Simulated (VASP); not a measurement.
# InAs (F-43m) in VASP: single point with PBE

Aim: the single point of InAs with PBE.

Program: VASP 6.6.1. These are calculated values, not measurements. Logs are shortened: lines on timing, memory, paths and dates and some standing lists are left out, and cuts for length are marked.

## Step 1: The cell of the first run

It takes space group F-43m (No. 216, cubic). Conventional cell: a = 6.036 Å, b = 6.036 Å, c = 6.036 Å, α = 90.00°, β = 90.00°, γ = 90.00°. Within 3.4 Å of In (site symmetry -43m) lie 4 As at 2.61 Å. Within 3.4 Å of As (site symmetry -43m) lie 4 In at 2.61 Å.

## Step 2: Single point, PBE

The input, INCAR:

```
SYSTEM = InAs
ALGO = Fast
EDIFF = 1E-6
ENCUT = 520
GGA = PE
ISIF = 2
ISMEAR = 0
LASPH = .TRUE.
LCHARG = .FALSE.
LREAL = Auto
LWAVE = .FALSE.
NBANDS = 276
NELM = 80
PREC = Accurate
SIGMA = 0.05
```

The input, KPOINTS:

```
k-points
0
G
  1 1 1
  0 0 0
```

The input, POSCAR:

```
InAs
1.0
    0.0000000000      9.0540000000      9.0540000000
    9.0540000000      0.0000000000      9.0540000000
    9.0540000000      9.0540000000      0.0000000000
In As
27 27
Direct
    0.0000000000      0.0000000000      0.0000000000
    0.0000000000      0.0000000000      0.3333330000
    0.0000000000      0.0000000000      0.6666670000
    0.0000000000      0.3333330000      0.0000000000
    0.0000000000      0.3333330000      0.3333330000
    0.0000000000      0.3333330000      0.6666670000
    0.0000000000      0.6666670000      0.0000000000
    0.0000000000      0.6666670000      0.3333330000
    0.0000000000      0.6666670000      0.6666670000
    0.3333330000      0.0000000000      0.0000000000
    0.3333330000      0.0000000000      0.3333330000
    0.3333330000      0.0000000000      0.6666670000
    0.3333330000      0.3333330000      0.0000000000
    0.3333330000      0.3333330000      0.3333330000
    0.3333330000      0.3333330000      0.6666670000
    0.3333330000      0.6666670000      0.0000000000
    0.3333330000      0.6666670000      0.3333330000
    0.3333330000      0.6666670000      0.6666670000
    0.6666670000      0.0000000000      0.0000000000
    0.6666670000      0.0000000000      0.3333330000
    0.6666670000      0.0000000000      0.6666670000
    0.6666670000      0.3333330000      0.0000000000
    0.6666670000      0.3333330000      0.3333330000
    0.6666670000      0.3333330000      0.6666670000
    0.6666670000      0.6666670000      0.0000000000
    0.6666670000      0.6666670000      0.3333330000
    0.6666670000      0.6666670000      0.6666670000
    0.0833330000      0.0833330000      0.0833330000
    0.0833330000      0.0833330000      0.4166670000
    0.0833330000      0.0833330000      0.7500000000
    0.0833330000      0.4166670000      0.0833330000
    0.0833330000      0.4166670000      0.4166670000
    0.0833330000      0.4166670000      0.7500000000
    0.0833330000      0.7500000000      0.0833330000
    0.0833330000      0.7500000000      0.4166670000
    0.0833330000      0.7500000000      0.7500000000
    0.4166670000      0.0833330000      0.0833330000
    0.4166670000      0.0833330000      0.4166670000
    0.4166670000      0.0833330000      0.7500000000
    0.4166670000      0.4166670000      0.0833330000
    0.4166670000      0.4166670000      0.4166670000
    0.4166670000      0.4166670000      0.7500000000
    0.4166670000      0.7500000000      0.0833330000
    0.4166670000      0.7500000000      0.4166670000
    0.4166670000      0.7500000000      0.7500000000
    0.7500000000      0.0833330000      0.0833330000
    0.7500000000      0.0833330000      0.4166670000
    0.7500000000      0.0833330000      0.7500000000
    0.7500000000      0.4166670000      0.0833330000
    0.7500000000      0.4166670000      0.4166670000
    0.7500000000      0.4166670000      0.7500000000
    0.7500000000      0.7500000000      0.0833330000
    0.7500000000      0.7500000000      0.4166670000
    0.7500000000      0.7500000000      0.7500000000
```

Potentials or basis: VASP PAW PBE potentials, release 64 (In_d, As).

On the command line:

```
cat potpaw_PBE.64/In_d/POTCAR potpaw_PBE.64/As/POTCAR > POTCAR
mpirun -np 1 vasp_gam > vasp.out
```

OUTCAR:

```text
SYSTEM = InAs
   EDIFF = 1E-6
   ENCUT = 520
   GGA = PE
   ISIF = 2
   ISMEAR = 0
   LASPH = .TRUE.
   LREAL = Auto
   NELM = 80
   PREC = Accurate

 ion  position               nearest neighbor table
   1  0.000  0.000  0.000-  28 2.61  30 2.61  34 2.61  46 2.61
   2  0.000  0.000  0.333-  28 2.61  29 2.61  35 2.61  47 2.61
   3  0.000  0.000  0.667-  30 2.61  29 2.61  36 2.61  48 2.61
   4  0.000  0.333  0.000-  28 2.61  31 2.61  33 2.61  49 2.61
   5  0.000  0.333  0.333-  29 2.61  31 2.61  50 2.61  32 2.61
   6  0.000  0.333  0.667-  30 2.61  32 2.61  33 2.61  51 2.61
[... 46 lines left out ...]
  53  0.750  0.750  0.417-   8 2.61  20 2.61  26 2.61  27 2.61
  54  0.750  0.750  0.750-  27 2.61  21 2.61  25 2.61   9 2.61

  LATTYP: Found a face centered cubic cell.
 ALAT       =    18.1080000000

  Lattice vectors:

 A1 = (   0.0000000000,   9.0540000000,   9.0540000000)
 A2 = (   9.0540000000,   0.0000000000,   9.0540000000)
 A3 = (   9.0540000000,   9.0540000000,   0.0000000000)

Analysis of symmetry for initial positions (statically):
=====================================================================
 Subroutine PRICEL returns following result:

  LATTYP: Found a face centered cubic cell.
 ALAT       =     6.0359939640

  Lattice vectors:

 A1 = (   0.0000000000,   3.0179969820,   3.0179969820)
 A2 = (   3.0179969820,   0.0000000000,   3.0179969820)
 A3 = (   3.0179969820,   3.0179969820,   0.0000000000)

  27 primitive cells build up your supercell.

 Routine SETGRP: Setting up the symmetry group for a
 face centered cubic supercell.

 Subroutine GETGRP returns: Found 24 space group operations
 (whereof 24 operations were pure point group operations)
 out of a pool of 48 trial point group operations.

The static configuration has the point symmetry T_d .

Analysis of symmetry for dynamics (positions and initial velocities):
=====================================================================
 Subroutine PRICEL returns following result:

  LATTYP: Found a face centered cubic cell.
 ALAT       =     6.0359939640

  Lattice vectors:

 A1 = (   0.0000000000,   3.0179969820,   3.0179969820)
 A2 = (   3.0179969820,   0.0000000000,   3.0179969820)
 A3 = (   3.0179969820,   3.0179969820,   0.0000000000)

  27 primitive cells build up your supercell.

 Routine SETGRP: Setting up the symmetry group for a
 face centered cubic supercell.

 Subroutine GETGRP returns: Found 24 space group operations
 (whereof 24 operations were pure point group operations)
 out of a pool of 48 trial point group operations.

The dynamic configuration has the point symmetry T_d .

 Subroutine INISYM returns: Found 24 space group operations
 (whereof 24 operations are pure point group operations),
 and found    27 'primitive' translations

----------------------------------------------------------------------------------------

                                     Primitive cell

  volume of cell :      54.9777

  direct lattice vectors                    reciprocal lattice vectors
     0.000000000  3.017996982  3.017996982    -0.165672797  0.165672797  0.165672797
     3.017996982  0.000000000  3.017996982     0.165672797 -0.165672797  0.165672797
     3.017996982  3.017996982  0.000000000     0.165672797  0.165672797 -0.165672797

  length of vectors
     4.268092263  4.268092263  4.268092263     0.286953701  0.286953701  0.286953701

  position of ions in fractional coordinates (direct lattice)
     0.000000000  0.000000000  0.000000000
     0.249999250  0.249999250  0.249999250

  ion indices of the primitive-cell ions
   primitive index   ion index
                 1           1
                 2          28

----------------------------------------------------------------------------------------

 KPOINTS: k-points

Automatic generation of k-mesh.
 Grid dimensions read from file:
 generate k-points for:    1    1    1

 Generating k-lattice:

  Cartesian coordinates                     Fractional coordinates (reciprocal lattice)
    -0.055224210  0.055224210  0.055224210     1.000000000  0.000000000  0.000000000
     0.055224210 -0.055224210  0.055224210     0.000000000  1.000000000  0.000000000
     0.055224210  0.055224210 -0.055224210     0.000000000  0.000000000  1.000000000

  Length of vectors
     0.095651138  0.095651138  0.095651138

  Shift w.r.t. Gamma in fractional coordinates (k-lattice)
     0.000000000  0.000000000  0.000000000

 Subroutine IBZKPT returns following result:
 ===========================================

 Found      1 irreducible k-points:

 Following reciprocal coordinates:
            Coordinates               Weight
  0.000000  0.000000  0.000000      1.000000
   k-points           NKPTS =      1   k-points in BZ     NKDIM =      1   number of bands    NBANDS=    276
   number of dos      NEDOS =    301   number of ions     NIONS =     54
   total plane-waves  NPLWV = 884736
   dimension x,y,z NGX =    96 NGY =   96 NGZ =   96
   dimension x,y,z NGXF=   192 NGYF=  192 NGZF=  192
   ions per type =              27  27
   NGX,Y,Z   is equivalent  to a cutoff of  12.46, 12.46, 12.46 a.u.
   NGXF,Y,Z  is equivalent  to a cutoff of  24.93, 24.93, 24.93 a.u.
 SYSTEM =  InAs
   PREC   = accura    normal or accurate (medium, high low for compatibility)
   ISTART =      0    job   : 0-new  1-cont  2-samecut
   ICHARG =      2    charge: 1-file 2-atom 10-const
   ISPIN  =      1    spin polarized calculation?
   LNONCOLLINEAR =      F non collinear calculations
   LSORBIT =      F    spin-orbit coupling
   LASPH  =      T    aspherical Exc in radial PAW
   ENCUT  =  520.0 eV  38.22 Ry    6.18 a.u.  23.81 23.81 23.81*2*pi/ulx,y,z
   NELM   =     80;   NELMIN=  2; NELMDL= -5     # of ELM steps
   EDIFF  = 0.1E-05   stopping-criterion for ELM
   LREAL  =      T    real-space projection
   EDIFFG = 0.1E-04   stopping-criterion for IOM
   NSW    =      0    number of steps for IOM
   IBRION =     -1    ionic relax: 0-MD 1-quasi-New 2-CG
   NFREE  =      0    steps in history (QN), initial steepest desc. (CG)
   ISIF   =      2    stress and relaxation
   ISYM   =      2    0-nonsym 1-usesym 2-fastsym
   POTIM  = 0.5000    time-step for ionic-motion
   TEBEG  =    0.0;   TEEND  =   0.0 temperature during run
   PSTRESS=    0.0 pullay stress
   NELECT =     486.0000    total number of electrons
   NUPDOWN=      -1.0000    fix difference up-down
   EMIN   =  10.00;   EMAX   =-10.00  energy-range for DOS
   EFERMI =   0.00;   METHOD = LEGACY
   ISMEAR =     0;   SIGMA  =   0.05  broadening in eV -4-tet -1-fermi 0-gaus
   EFERMI_NEDOS =   21; number of points for ismear=-14 and -15
   IALGO  =     68    algorithm
   IMIX   =      4    mixing-type and parameters
     AMIX     =   0.40;   BMIX     =  1.00
     AMIX_MAG =   1.60;   BMIX_MAG =  1.00
  volume/ion in A,a.u.               =      27.49       185.50
  Fermi-wavevector in a.u.,A,eV,Ry     =   1.128331  2.132236 17.321990  1.273130
  Thomas-Fermi vector in A             =   2.265020
   LORBIT       =      0    0 simple, 1 ext, 2 COOP (PROOUT), +10 PAW based schemes
   GGA     = PE    functional components
   LHFCALC =     F    Hartree Fock is set to
   AEXX    =    0.0000 exact exchange contribution
   IVDW    =     0    specifies the selected vdW correction
   LEPSILON=     F    determine dielectric tensor
   LRPA    =     F    only Hartree local field effects (RPA)
 non-spin polarized calculation
 RMM-DIIS sequential band-by-band and
 Gauss-broadening in eV      SIGMA  =   0.05
  energy-cutoff  :      520.00
  volume of cell :     1484.40
 maximum number of plane-waves:     19979
 NGX is ok and might be reduce to    96
   NGX = 47   NGY = 47   NGZ = 47

 number of electron     485.9999756 magnetization

 Free energy of the ion-electron system (eV)
  ---------------------------------------------------
  ext. energy  EPLUGINS =         0.00000000
  ---------------------------------------------------
  free energy    TOTEN  =      -194.47932480 eV

  energy without entropy =     -194.40219364  energy(sigma->0) =     -194.44075922

 E-fermi :   4.6819     XC(G=0):  -9.0627

 val. band max:        4.6666597937   @ k =   0.0000   0.0000   0.0000
 cond. band min:       5.7479312268   @ k =   0.0000   0.0000   0.0000
 fundamental gap:      1.0812714330
 Fermi energy:         4.6818881526

 k-point     1 :       0.0000    0.0000    0.0000
  band No.  band energies     occupation
      1      -9.9717      2.00000
      2      -9.9717      2.00000
      3      -9.9717      2.00000
      4      -9.9717      2.00000
      5      -9.9717      2.00000
      6      -9.9717      2.00000
[... 247 lines left out ...]
    254       6.4403      0.00000
    255       6.4403      0.00000
 [bands above 255 left out]

------------------------ aborting loop because EDIFF is reached ----------------------------------------

  FORCE on cell =-STRESS in cart. coord.  units (eV):
  Direction    XX          YY          ZZ          XY          YZ          ZX
  --------------------------------------------------------------------------------------
  -------------------------------------------------------------------------------------
  Total       58.0537300     58.0537300     58.0537300     -0.0000000      0.0000000     -0.0000000
  in kB       62.6598347     62.6598347     62.6598347     -0.0000000      0.0000000     -0.0000000
  external PRESSURE =      62.6598347 kB  Pullay stress =       0.0000000 kB

 VOLUME and BASIS-vectors are now :
 -----------------------------------------------------------------------------
  energy-cutoff  :      520.00
  volume of cell :     1484.40
      direct lattice vectors                 reciprocal lattice vectors
     0.000000000  9.054000000  9.054000000    -0.055224210  0.055224210  0.055224210
     9.054000000  0.000000000  9.054000000     0.055224210 -0.055224210  0.055224210
     9.054000000  9.054000000  0.000000000     0.055224210  0.055224210 -0.055224210

 POSITION                                       TOTAL-FORCE (eV/Angst)
 -----------------------------------------------------------------------------------
      0.00000      0.00000      0.00000        -0.000000      0.000000      0.000000
      3.01800      3.01800      0.00000        -0.000000      0.000000      0.000000
      6.03600      6.03600      0.00000         0.000000      0.000000      0.000000
      3.01800      0.00000      3.01800         0.000000      0.000000      0.000000
      6.03599      3.01800      3.01800        -0.000000      0.000000     -0.000000
      9.05400      6.03600      3.01800         0.000000      0.000000      0.000000
[... 46 lines left out ...]
     10.56300     10.56300     13.58100        -0.000000      0.000000     -0.000000
     13.58100     13.58100     13.58100        -0.000000     -0.000000     -0.000000
 -----------------------------------------------------------------------------------
    total drift:                               -0.000004     -0.000004     -0.000007

  FREE ENERGIE OF THE ION-ELECTRON SYSTEM (eV)
  ---------------------------------------------------
  free  energy   TOTEN  =      -194.4793247963 eV

  energy  without entropy=     -194.4021936360  energy(sigma->0) =     -194.44075922
```

It took 23 min on 1 thread of Oxide Virtual Turin-like, shared host; peak memory 1.6 GiB.

Results:

* Free energy: -194.4793 eV
* Pressure: 6.3 GPa
* Band gap on the k mesh: zero (filled and empty bands touch)

Levels at points of the mesh, in eV from the Fermi level:
```
           k point  band 242  band 243  band 244  band 245  band 246  band 247
(0.00, 0.00, 0.00)     -0.02     -0.02     -0.02      1.07      1.07      1.07
```

Caveat: the k points lie up to 0.60 Å⁻¹ apart; semilocal functionals underestimate gaps, and a narrow one can read as zero; spin-orbit coupling is left out, which moves the levels of the heavy elements.

The gap in the log of VASP goes by the Fermi energy; the results here count the filled bands.